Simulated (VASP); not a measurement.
# GW-BSE spectrum of NaCl

Wanted: the lowest vertical excitons of NaCl and its absorption. The cell is of the rock-salt type, one of the forms listed for this formula. The start is a cell from a database of measured crystal structures.

Main program and level: VASP 6.6.1; PBE; plane waves and PAW (Cl_GW, Na_sv_GW), in the first sound run; inputs show where later runs differ.

The database entry behind the starting cell differs from later determinations by our own check (an axis about 0.4 % short against later determinations), so it need not match the best structure at ambient conditions.

### Step 1. The starting structure

It takes space group Fm-3m (No. 225, cubic). The conventional cell has a = 5.620 Å, b = 5.620 Å, c = 5.620 Å, α = 90.00°, β = 90.00°, γ = 90.00°. Nearest to Cl lie 6 Na at 2.81 Å. Nearest to Na lie 6 Cl at 2.81 Å. Farther neighbours and most contacts between anions are not listed.

As a file:

```cif
data_structure
_symmetry_space_group_name_H-M 'Fm-3m'
_symmetry_Int_Tables_number 225
_cell_length_a 5.6200
_cell_length_b 5.6200
_cell_length_c 5.6200
_cell_angle_alpha 90.000
_cell_angle_beta 90.000
_cell_angle_gamma 90.000
_cell_volume 177.50
loop_
_atom_site_label
_atom_site_type_symbol
_atom_site_symmetry_multiplicity
_atom_site_Wyckoff_symbol
_atom_site_fract_x
_atom_site_fract_y
_atom_site_fract_z
_atom_site_occupancy
Cl1 Cl 4 b 0.50000 0.00000 0.00000 1
Na1 Na 4 a 0.00000 0.00000 0.00000 1
```

### Step 2. Ground state

The orbitals come from a self-consistent PBE run with a tight EDIFF and a narrow smearing. KPOINTS_OPT adds the bands along a path, which shows whether the mesh holds the band edges.

Contents of INCAR:

```
SYSTEM = NaCl
PREC = Accurate
ENCUT = 400
EDIFF = 1E-08
NELM = 100
ISMEAR = 0
SIGMA = 0.01
LREAL = .FALSE.
ALGO = Normal
GGA = PE
NBANDS = 14
LORBIT = 11
LWAVE = .TRUE.
LCHARG = .FALSE.
KPAR = 8
```

Contents of POSCAR:

```
NaCl
1.0
    0.0000000000      2.8100000000      2.8100000000
    2.8100000000      0.0000000000      2.8100000000
    2.8100000000      2.8100000000      0.0000000000
Cl Na
1 1
Direct
    0.5000000000      0.5000000000      0.5000000000
    0.0000000000      0.0000000000      0.0000000000
```

Contents of KPOINTS:

```
Automatic mesh
0
Gamma
10 10 10
0 0 0
```

Contents of KPOINTS_OPT:

```
Line mode
12
Line-mode
Reciprocal
  0.00000000   0.00000000   0.00000000 GAMMA
  0.50000000   0.00000000   0.50000000 X

  0.50000000   0.00000000   0.50000000 X
  0.50000000   0.25000000   0.75000000 W

  0.50000000   0.25000000   0.75000000 W
  0.37500000   0.37500000   0.75000000 K

  0.37500000   0.37500000   0.75000000 K
  0.00000000   0.00000000   0.00000000 GAMMA

  0.00000000   0.00000000   0.00000000 GAMMA
  0.50000000   0.50000000   0.50000000 L

  0.50000000   0.50000000   0.50000000 L
  0.62500000   0.25000000   0.62500000 U

  0.62500000   0.25000000   0.62500000 U
  0.50000000   0.25000000   0.75000000 W

  0.50000000   0.25000000   0.75000000 W
  0.50000000   0.50000000   0.50000000 L

  0.50000000   0.50000000   0.50000000 L
  0.37500000   0.37500000   0.75000000 K

  0.62500000   0.25000000   0.62500000 U
  0.50000000   0.00000000   0.50000000 X
```

The projector-augmented-wave data sets are Cl_GW and Na_sv_GW (PBE family, release 64).

Started as:

```
> mpirun -np 8 vasp_std
```

Log:

```text
[banner, memory and clock lines left out]
running    8 mpi-ranks, on    1 nodes
 distrk:  each k-point on    1 cores,    8 groups
 distr:  one band on    1 cores,    1 groups

 POSCAR found type information on POSCAR ClNa
 POSCAR found :  2 types and       2 ions
|                                                                             |
|           W    W    AA    RRRRR   N    N  II  N    N   GGGG   !!!           |
|           W    W   A  A   R    R  NN   N  II  NN   N  G    G  !!!           |
|           W    W  A    A  R    R  N N  N  II  N N  N  G       !!!           |
|           W WW W  AAAAAA  RRRRR   N  N N  II  N  N N  G  GGG   !            |
|           WW  WW  A    A  R   R   N   NN  II  N   NN  G    G                |
|           W    W  A    A  R    R  N    N  II  N    N   GGGG   !!!           |
|                                                                             |
|     For optimal performance we recommend to set                             |
|       NCORE = 2 up to number-of-cores-per-socket                            |
|     NCORE specifies how many cores store one orbital (NPAR=cpu/NCORE).      |
|     This setting can greatly improve the performance of VASP for DFT.       |
|     The default, NCORE=1 might be grossly inefficient on modern             |
|     multi-core architectures or massively parallel machines. Do your        |
|     Unfortunately you need to use the default for GW and RPA                |
|     calculations (for HF NCORE is supported but not extensively tested      |
|     yet).                                                                   |
|                                                                             |

 LDA part: xc-table for (Slater+PW92), standard interpolation
 POSCAR, INCAR and KPOINTS ok, starting setup
 FFT: planning ... GRIDC
 FFT: planning ... GRID_SOFT
 FFT: planning ... GRID
 WAVECAR not read
 entering main loop
       N       E                     dE             d eps       ncg     rms          rms(c)
DAV:   1     0.115223684212E+03    0.11522E+03   -0.67427E+03  1324   0.899E+02
DAV:   2    -0.292206342314E+01   -0.11815E+03   -0.11091E+03  1496   0.284E+02
DAV:   3    -0.881071459904E+01   -0.58887E+01   -0.58450E+01  1724   0.618E+01
DAV:   4    -0.898210539216E+01   -0.17139E+00   -0.17131E+00  1860   0.110E+01
DAV:   5    -0.898560585971E+01   -0.35005E-02   -0.35004E-02  1830   0.152E+00    0.159E+00
DAV:   6    -0.885191031072E+01    0.13370E+00   -0.18076E-01  1652   0.340E+00    0.758E-01
DAV:   7    -0.884498351309E+01    0.69268E-02   -0.49992E-02  1906   0.148E+00    0.400E-01
DAV:   8    -0.885041905137E+01   -0.54355E-02   -0.77688E-03  1448   0.863E-01    0.441E-02
DAV:   9    -0.885047522393E+01   -0.56173E-04   -0.17787E-04  1720   0.161E-01    0.213E-02
DAV:  10    -0.885054320504E+01   -0.67981E-04   -0.65934E-05  1484   0.536E-02    0.230E-03
DAV:  11    -0.885054460828E+01   -0.14032E-05   -0.25388E-06  1682   0.123E-02    0.102E-03
DAV:  12    -0.885054497283E+01   -0.36455E-06   -0.57443E-07  1502   0.674E-03    0.107E-03
DAV:  13    -0.885054481058E+01    0.16226E-06   -0.11555E-07  1712   0.421E-03    0.621E-05
DAV:  14    -0.885054479524E+01    0.15332E-07   -0.22179E-09   988   0.650E-04    0.226E-05
DAV:  15    -0.885054479438E+01    0.86675E-09   -0.39017E-10   934   0.227E-04
   1 F= -.88505448E+01 E0= -.88505448E+01  d E =-.383597E-33
 Start KPOINTS_OPT (optional k-point list driver)
k-point batch [1-47\120]
       N       E                     dE             ncg
DAV:   1    -0.684734576256E+04   -0.25242E+05     1324
DAV:   2    -0.122461251746E+05   -0.53988E+04     1520
DAV:   3    -0.125011486439E+05   -0.25502E+03     1726
DAV:   4    -0.125080627299E+05   -0.69141E+01     1814
DAV:   5    -0.125082916071E+05   -0.22888E+00     1816
DAV:   6    -0.125083016117E+05   -0.10005E-01     1906
DAV:   7    -0.125083017185E+05   -0.10680E-03     1834
DAV:   8    -0.125083017205E+05   -0.19153E-05     1900
DAV:   9    -0.125083017205E+05   -0.16211E-07     1354
DAV:  10    -0.125083017205E+05   -0.27558E-08     1204
[...]
k-point batch [95-120\120]
       N       E                     dE             ncg
DAV:   1     0.652031694973E+04   -0.16304E+05      734
DAV:   2     0.341790967633E+04   -0.31024E+04      824
DAV:   3     0.327700567179E+04   -0.14090E+03      944
DAV:   4     0.327314977363E+04   -0.38559E+01     1064
DAV:   5     0.327303970241E+04   -0.11007E+00      990
DAV:   6     0.327303296022E+04   -0.67422E-02     1136
DAV:   7     0.327303290170E+04   -0.58519E-04     1002
DAV:   8     0.327303290035E+04   -0.13478E-05     1106
DAV:   9     0.327303290034E+04   -0.11832E-07      756
DAV:  10     0.327303290034E+04   -0.84128E-09      730
 writing wavefunctions
```

Elapsed: 14 s, on 8 MPI ranks of Intel Xeon 6975P-C (Granite Rapids), shared host; peak memory 1.4 GiB; 80 s of CPU time.

The logs omit lines about the potential files and the build; timing stands in the text.

OUTCAR, selected parts (step 2):

```text
ion  position               nearest neighbor table
   1  0.500  0.500  0.500-
   2  0.000  0.000  0.000-

  LATTYP: Found a face centered cubic cell.
 ALAT       =     5.6200000000

 Subroutine GETGRP returns: Found 48 space group operations
 (whereof 48 operations were pure point group operations)

The static configuration has the point symmetry O_h .

 Found     47 irreducible k-points:

   k-points           NKPTS =     47   k-points in BZ     NKDIM =     47   number of bands    NBANDS=     14

   dimension x,y,z NGX =    28 NGY =   28 NGZ =   28
   dimension x,y,z NGXF=    56 NGYF=   56 NGZF=   56

   ENCUT  =  400.0 eV  29.40 Ry    5.42 a.u.   6.48  6.48  6.48*2*pi/ulx,y,z

   NELECT =      16.0000    total number of electrons

 k-points in reciprocal lattice and weights: Automatic mesh
   0.00000000  0.00000000  0.00000000       0.001
   0.10000000  0.00000000  0.00000000       0.008
   0.20000000  0.00000000  0.00000000       0.008
   0.30000000  0.00000000  0.00000000       0.008
   0.40000000  0.00000000  0.00000000       0.008
   0.50000000  0.00000000  0.00000000       0.004
   0.10000000  0.10000000  0.00000000       0.006
   0.20000000  0.10000000  0.00000000       0.024
   0.30000000  0.10000000  0.00000000       0.024
[...]
-0.30000000  0.40000000  0.20000000       0.024
  -0.30000000  0.50000000  0.20000000       0.012

 average (electrostatic) potential at core
       1 -84.2180       2 -55.7845

 E-fermi :  -0.7942

 k-point     1 :       0.0000    0.0000    0.0000
  band No.  band energies     occupation
    ...
      4     -21.6719      2.00000
      5     -13.5585      2.00000
      6      -0.8754      2.00000
      7      -0.8754      2.00000
      8      -0.8754      2.00000
      9       4.2803      0.00000
     10      10.1739      0.00000
     11      10.1739      0.00000
     12      10.1739      0.00000
     13      12.2606      0.00000
    ...

 k-point     2 :       0.1000    0.0000    0.0000
  band No.  band energies     occupation
    ...
      4     -21.6724      2.00000
      5     -13.5272      2.00000
      6      -1.1252      2.00000
      7      -0.9026      2.00000
      8      -0.9026      2.00000
      9       4.6129      0.00000
     10       9.8062      0.00000
     11      10.3055      0.00000
     12      10.3055      0.00000
     13      12.0867      0.00000
    ...

 k-point     3 :       0.2000    0.0000    0.0000
  band No.  band energies     occupation
    ...
      4     -21.6732      2.00000
      5     -13.4439      2.00000
      6      -1.6857      2.00000
      7      -0.9722      2.00000
      8      -0.9722      2.00000
      9       5.3680      0.00000
     10       9.2636      0.00000
     11      10.4913      0.00000
     12      10.4913      0.00000
     13      12.0146      0.00000
    ...

  Total        0.0238626      0.0238626      0.0238626     -0.0000000      0.0000000     -0.0000000
  in kB        0.8615472      0.8615472      0.8615472     -0.0000000      0.0000000     -0.0000000
  external PRESSURE =       0.8615472 kB  Pullay stress =       0.0000000 kB

  energy-cutoff  :      400.00
  volume of cell :       44.38
      direct lattice vectors                 reciprocal lattice vectors
     0.000000000  2.810000000  2.810000000    -0.177935943  0.177935943  0.177935943
     2.810000000  0.000000000  2.810000000     0.177935943 -0.177935943  0.177935943
     2.810000000  2.810000000  0.000000000     0.177935943  0.177935943 -0.177935943

 POSITION                                       TOTAL-FORCE (eV/Angst)
 -----------------------------------------------------------------------------------
      2.81000      2.81000      2.81000         0.000000     -0.000000     -0.000000
      0.00000      0.00000      0.00000        -0.000000      0.000000      0.000000
 -----------------------------------------------------------------------------------
    total drift:                                0.000000      0.000000      0.000000

  FREE ENERGIE OF THE ION-ELECTRON SYSTEM (eV)
  ---------------------------------------------------
  free  energy   TOTEN  =        -8.8505447944 eV

  energy  without entropy=       -8.8505447944  energy(sigma->0) =       -8.85054479

 total charge
# of ion       s       p       d       tot
------------------------------------------
    1        1.570   3.537   0.002   5.109
    2        2.002   5.984   0.016   8.002
--------------------------------------------------
tot          3.572   9.521   0.018  13.111

[... 3 further parts left out ...]
```

This step gave:

```yaml
free_energy_toten: -8.851 eV
fermi_energy: -0.7942 eV
pressure: 0.08615 GPa
least_gap_on_mesh_and_path: 5.156 eV
least_direct_gap_on_mesh_and_path: 5.156 eV
```

The highest empty bands on the path are converged less tightly, to about 0.1 eV. Electronic bands along the path, in eV, zero at the valence-band top; v1 is the highest filled band, c1 the lowest empty one:

```
          point     v3     v2     v1    c1     c2     c3     c4
              Γ   0.00   0.00   0.00  5.16  11.05  11.05  11.05
0.45 of the way  -0.96  -0.28  -0.28  6.90   9.28  11.04  12.19
              X  -1.69  -0.61  -0.61  7.56   8.04  11.40  14.88
0.45 of the way  -1.58  -0.77  -0.68  7.99   8.45  10.97  12.94
              W  -1.21  -1.21  -0.76  8.85   9.70   9.70  11.37
0.55 of the way  -1.38  -1.12  -0.61  8.52   9.12  10.36  12.02
              K  -1.43  -1.13  -0.50  8.24   9.04  10.59  12.74
0.45 of the way  -1.33  -0.56  -0.19  7.59   9.64  10.55  11.79
              Γ   0.00   0.00   0.00  5.16  11.05  11.05  11.05
0.45 of the way  -0.98  -0.12  -0.12  6.46  10.05  11.36  11.36
              L  -1.95  -0.27  -0.27  7.28  10.72  10.92  10.92
0.55 of the way  -1.70  -0.76  -0.37  8.18   9.67  10.38  11.66
              U  -1.43  -1.13  -0.50  8.24   9.04  10.59  12.74
0.55 of the way  -1.36  -1.12  -0.65  8.61   9.17  10.27  11.85
              W  -1.21  -1.21  -0.76  8.85   9.70   9.70  11.37
0.45 of the way  -1.63  -0.84  -0.45  8.50   9.44  10.20  11.78
              L  -1.95  -0.27  -0.27  7.28  10.72  10.92  10.92
0.45 of the way  -1.78  -0.63  -0.35  7.97   9.88  10.50  11.45
              K  -1.43  -1.13  -0.50  8.24   9.04  10.59  12.74
      jump to U  -1.43  -1.13  -0.50  8.24   9.04  10.59  12.74
0.45 of the way  -1.61  -0.80  -0.57  7.83   8.37  11.11  13.62
              X  -1.69  -0.61  -0.61  7.56   8.04  11.40  14.88
```

Of the projections kept (Cl, Na), the largest for each band there; the rest of the weight can lie on other orbitals:

```
point       v3       v2       v1       c1       c2       c3       c4
    Γ  Cl 0.99  Cl 0.99  Cl 0.99  Cl 0.85  Cl 0.79  Cl 0.79  Cl 0.79
    X  Cl 0.95  Cl 0.97  Cl 0.97  Cl 0.70  Cl 0.73  Cl 0.81  Cl 0.50
    W  Cl 0.96  Cl 0.96  Cl 0.99  Cl 0.78  Cl 0.83  Cl 0.83  Na 0.52
    K  Cl 0.95  Cl 0.98  Cl 0.98  Cl 0.64  Cl 0.85  Cl 0.83  Cl 0.60
    Γ  Cl 0.99  Cl 0.99  Cl 0.99  Cl 0.85  Cl 0.79  Cl 0.79  Cl 0.79
    L  Cl 0.98  Cl 0.99  Cl 0.99  Cl 0.60  Cl 0.90  Cl 0.58  Cl 0.58
```

The electronic bands as a text plot (rows in eV, shown from -2.0 to 10.9 only):

```
   10.7 |++  +++    +   ++   +  ++ ++   +++++  ++     +++++  ++
   10.1 |  +         + +  + +  +     +++   ++++  +  +++   +++
    9.6 |   +        ++   +++++              +   +++ +     ++
    9.0 |    +      ++++++                    +++ +++        +
    8.5 |     ++   ++  +++++                 +++++          ++++
    8.0 |      +++++        +               +        ++   ++  +++
    7.4 |    ++ +++          +          ++++           +++      +
    6.9 |                     +       ++
    6.4 |   +                        +
    5.8 |  +                   ++   +
    5.3 |++                      +++
    4.8 |
    4.2 |
    3.7 |
    3.1 |
    2.6 |
    2.1 |
    1.5 |
    1.0 |
    0.5 |
   -0.1 |****              *****************           ****
   -0.6 |  **************** ****    **     *************  *******
   -1.1 |    **     ******** **       *      ********       ***
   -1.7 |      ******   *****          *********    ********* ***
         Γ       X    W  K        Γ      L     U  W     L   K|U X
```

The cell has a gap of 5.16 eV on mesh and path.

### Step 3. Empty bands

The next step needs empty bands that the ground-state run didn't converge, so the Hamiltonian is diagonalised exactly for NBANDS bands, in a single step. LOPTICS writes the k-derivatives of the orbitals (WAVEDER), which give the long-wavelength limit of the screening.

Contents of INCAR:

```
SYSTEM = NaCl
PREC = Accurate
ENCUT = 400
ISMEAR = 0
SIGMA = 0.01
LREAL = .FALSE.
GGA = PE
NBANDS = 104
ALGO = Exact
NELM = 1
LWAVE = .TRUE.
LCHARG = .FALSE.
LOPTICS = .TRUE.
NEDOS = 1000
CSHIFT = 0.1
```

POSCAR is that of step 2.

KPOINTS is that of step 2.

Started as:

```
> mpirun -np 8 vasp_std
```

Log:

```text
[banner, memory and clock lines left out]
running    8 mpi-ranks, on    1 nodes
 distrk:  each k-point on    8 cores,    1 groups
 distr:  one band on    1 cores,    8 groups

 POSCAR found type information on POSCAR ClNa
 POSCAR found :  2 types and       2 ions
 [... a notice as in an earlier step ...]

 LDA part: xc-table for (Slater+PW92), standard interpolation
 found WAVECAR, reading the header
  number of bands has changed, file:    14 present:   104
  trying to continue reading WAVECAR, but it might fail
 POSCAR, INCAR and KPOINTS ok, starting setup
 FFT: planning ... GRIDC
 FFT: planning ... GRID_SOFT
 FFT: planning ... GRID
 reading WAVECAR
 random initialization beyond band           14
 the WAVECAR file was read successfully
 initial charge from wavefunction
 entering main loop
       N       E                     dE             d eps       ncg     rms          rms(c)
DIA:   1    -0.885054479593E+01   -0.88505E+01    0.00000E+00     0   0.000E+00
   1 F= -.88505448E+01 E0= -.88505448E+01  d E =-.496373E-21
 writing wavefunctions
 optical routines
 imaginary and real dielectric function
 recalculating local potential from charge density
 direction            1
 direction            2
 direction            3
```

Run time: 29 s. Hardware: 8 MPI ranks; peak memory 1.7 GiB.

Parts of OUTCAR (step 3):

```text
The static configuration has the point symmetry O_h .

 Found     47 irreducible k-points:

   k-points           NKPTS =     47   k-points in BZ     NKDIM =     47   number of bands    NBANDS=    104

   NELECT =      16.0000    total number of electrons

 E-fermi :  -0.8137

 k-point     2 :       0.1000    0.0000    0.0000
  band No.  band energies     occupation
    ...
      4     -21.6724      2.00000
      5     -13.5273      2.00000
      6      -1.1253      2.00000
      7      -0.9026      2.00000
      8      -0.9026      2.00000
      9       4.6129      0.00000
     10       9.8062      0.00000
     11      10.3055      0.00000
     12      10.3055      0.00000
     13      12.0867      0.00000
    ...

 k-point     6 :       0.5000    0.0000    0.0000
  band No.  band energies     occupation
    ...
      4     -21.6744      2.00000
      5     -13.2137      2.00000
      6      -2.8275      2.00000
      7      -1.1444      2.00000
      8      -1.1444      2.00000
      9       6.4039      0.00000
     10       9.8485      0.00000
     11      10.0434      0.00000
     12      10.0434      0.00000
     13      14.2140      0.00000
    ...

  Total        0.0233874      0.0233874      0.0233874     -0.0000000      0.0000000      0.0000000
  in kB        0.8443906      0.8443906      0.8443906     -0.0000000      0.0000000      0.0000000
  external PRESSURE =       0.8443906 kB  Pullay stress =       0.0000000 kB

 POSITION                                       TOTAL-FORCE (eV/Angst)
 -----------------------------------------------------------------------------------
      2.81000      2.81000      2.81000         0.000000     -0.000000      0.000000
      0.00000      0.00000      0.00000        -0.000000      0.000000     -0.000000
 -----------------------------------------------------------------------------------
    total drift:                                0.000000      0.000000      0.000000

  FREE ENERGIE OF THE ION-ELECTRON SYSTEM (eV)
  ---------------------------------------------------
  free  energy   TOTEN  =        -8.8505447959 eV

  energy  without entropy=       -8.8505447959  energy(sigma->0) =       -8.85054480

 plasma frequency squared (from intraband transitions) (eV^2)
  --------------------------------------------------------------------------------------
       0.000       0.000       0.000
       0.000       0.000       0.000
       0.000       0.000       0.000

[... 12 parts as in an earlier step ...]
```

The gap is read on the k-mesh alone, so it is an upper bound where the band edges lie off the mesh.

This step gave:

- gap on the k-mesh: 5.156 eV
- least direct gap on the k-mesh: 5.156 eV

WAVECAR now holds 104 bands for 16 electrons. Its independent-particle dielectric tensor has xx, yy, zz = 2.8, 2.8, 2.8 on this mesh, which isn't tested for convergence in mesh or bands and lacks local fields.

[end of part 1 of 4]

[Lines on the potential files, build, host, timing and source positions are cut from VASP's logs without a mark.]

[Logs are printed without paths, hosts, clocks, repeated set-up lines and the standing remarks that a program may print on its own settings, such as how far it seeks lower states.]

[Hosts, paths, dates, database ids (printed as entryN), source tags and the programs' standing remarks are cut or masked in the printed files.]

[Pressures printed for these runs are not shown converged in the cutoff: they can be off by several GPa and have the wrong sign.]

[In band tables of VASP the shares of atoms and orbitals are scaled to a sum of 1 inside the atoms' spheres.]
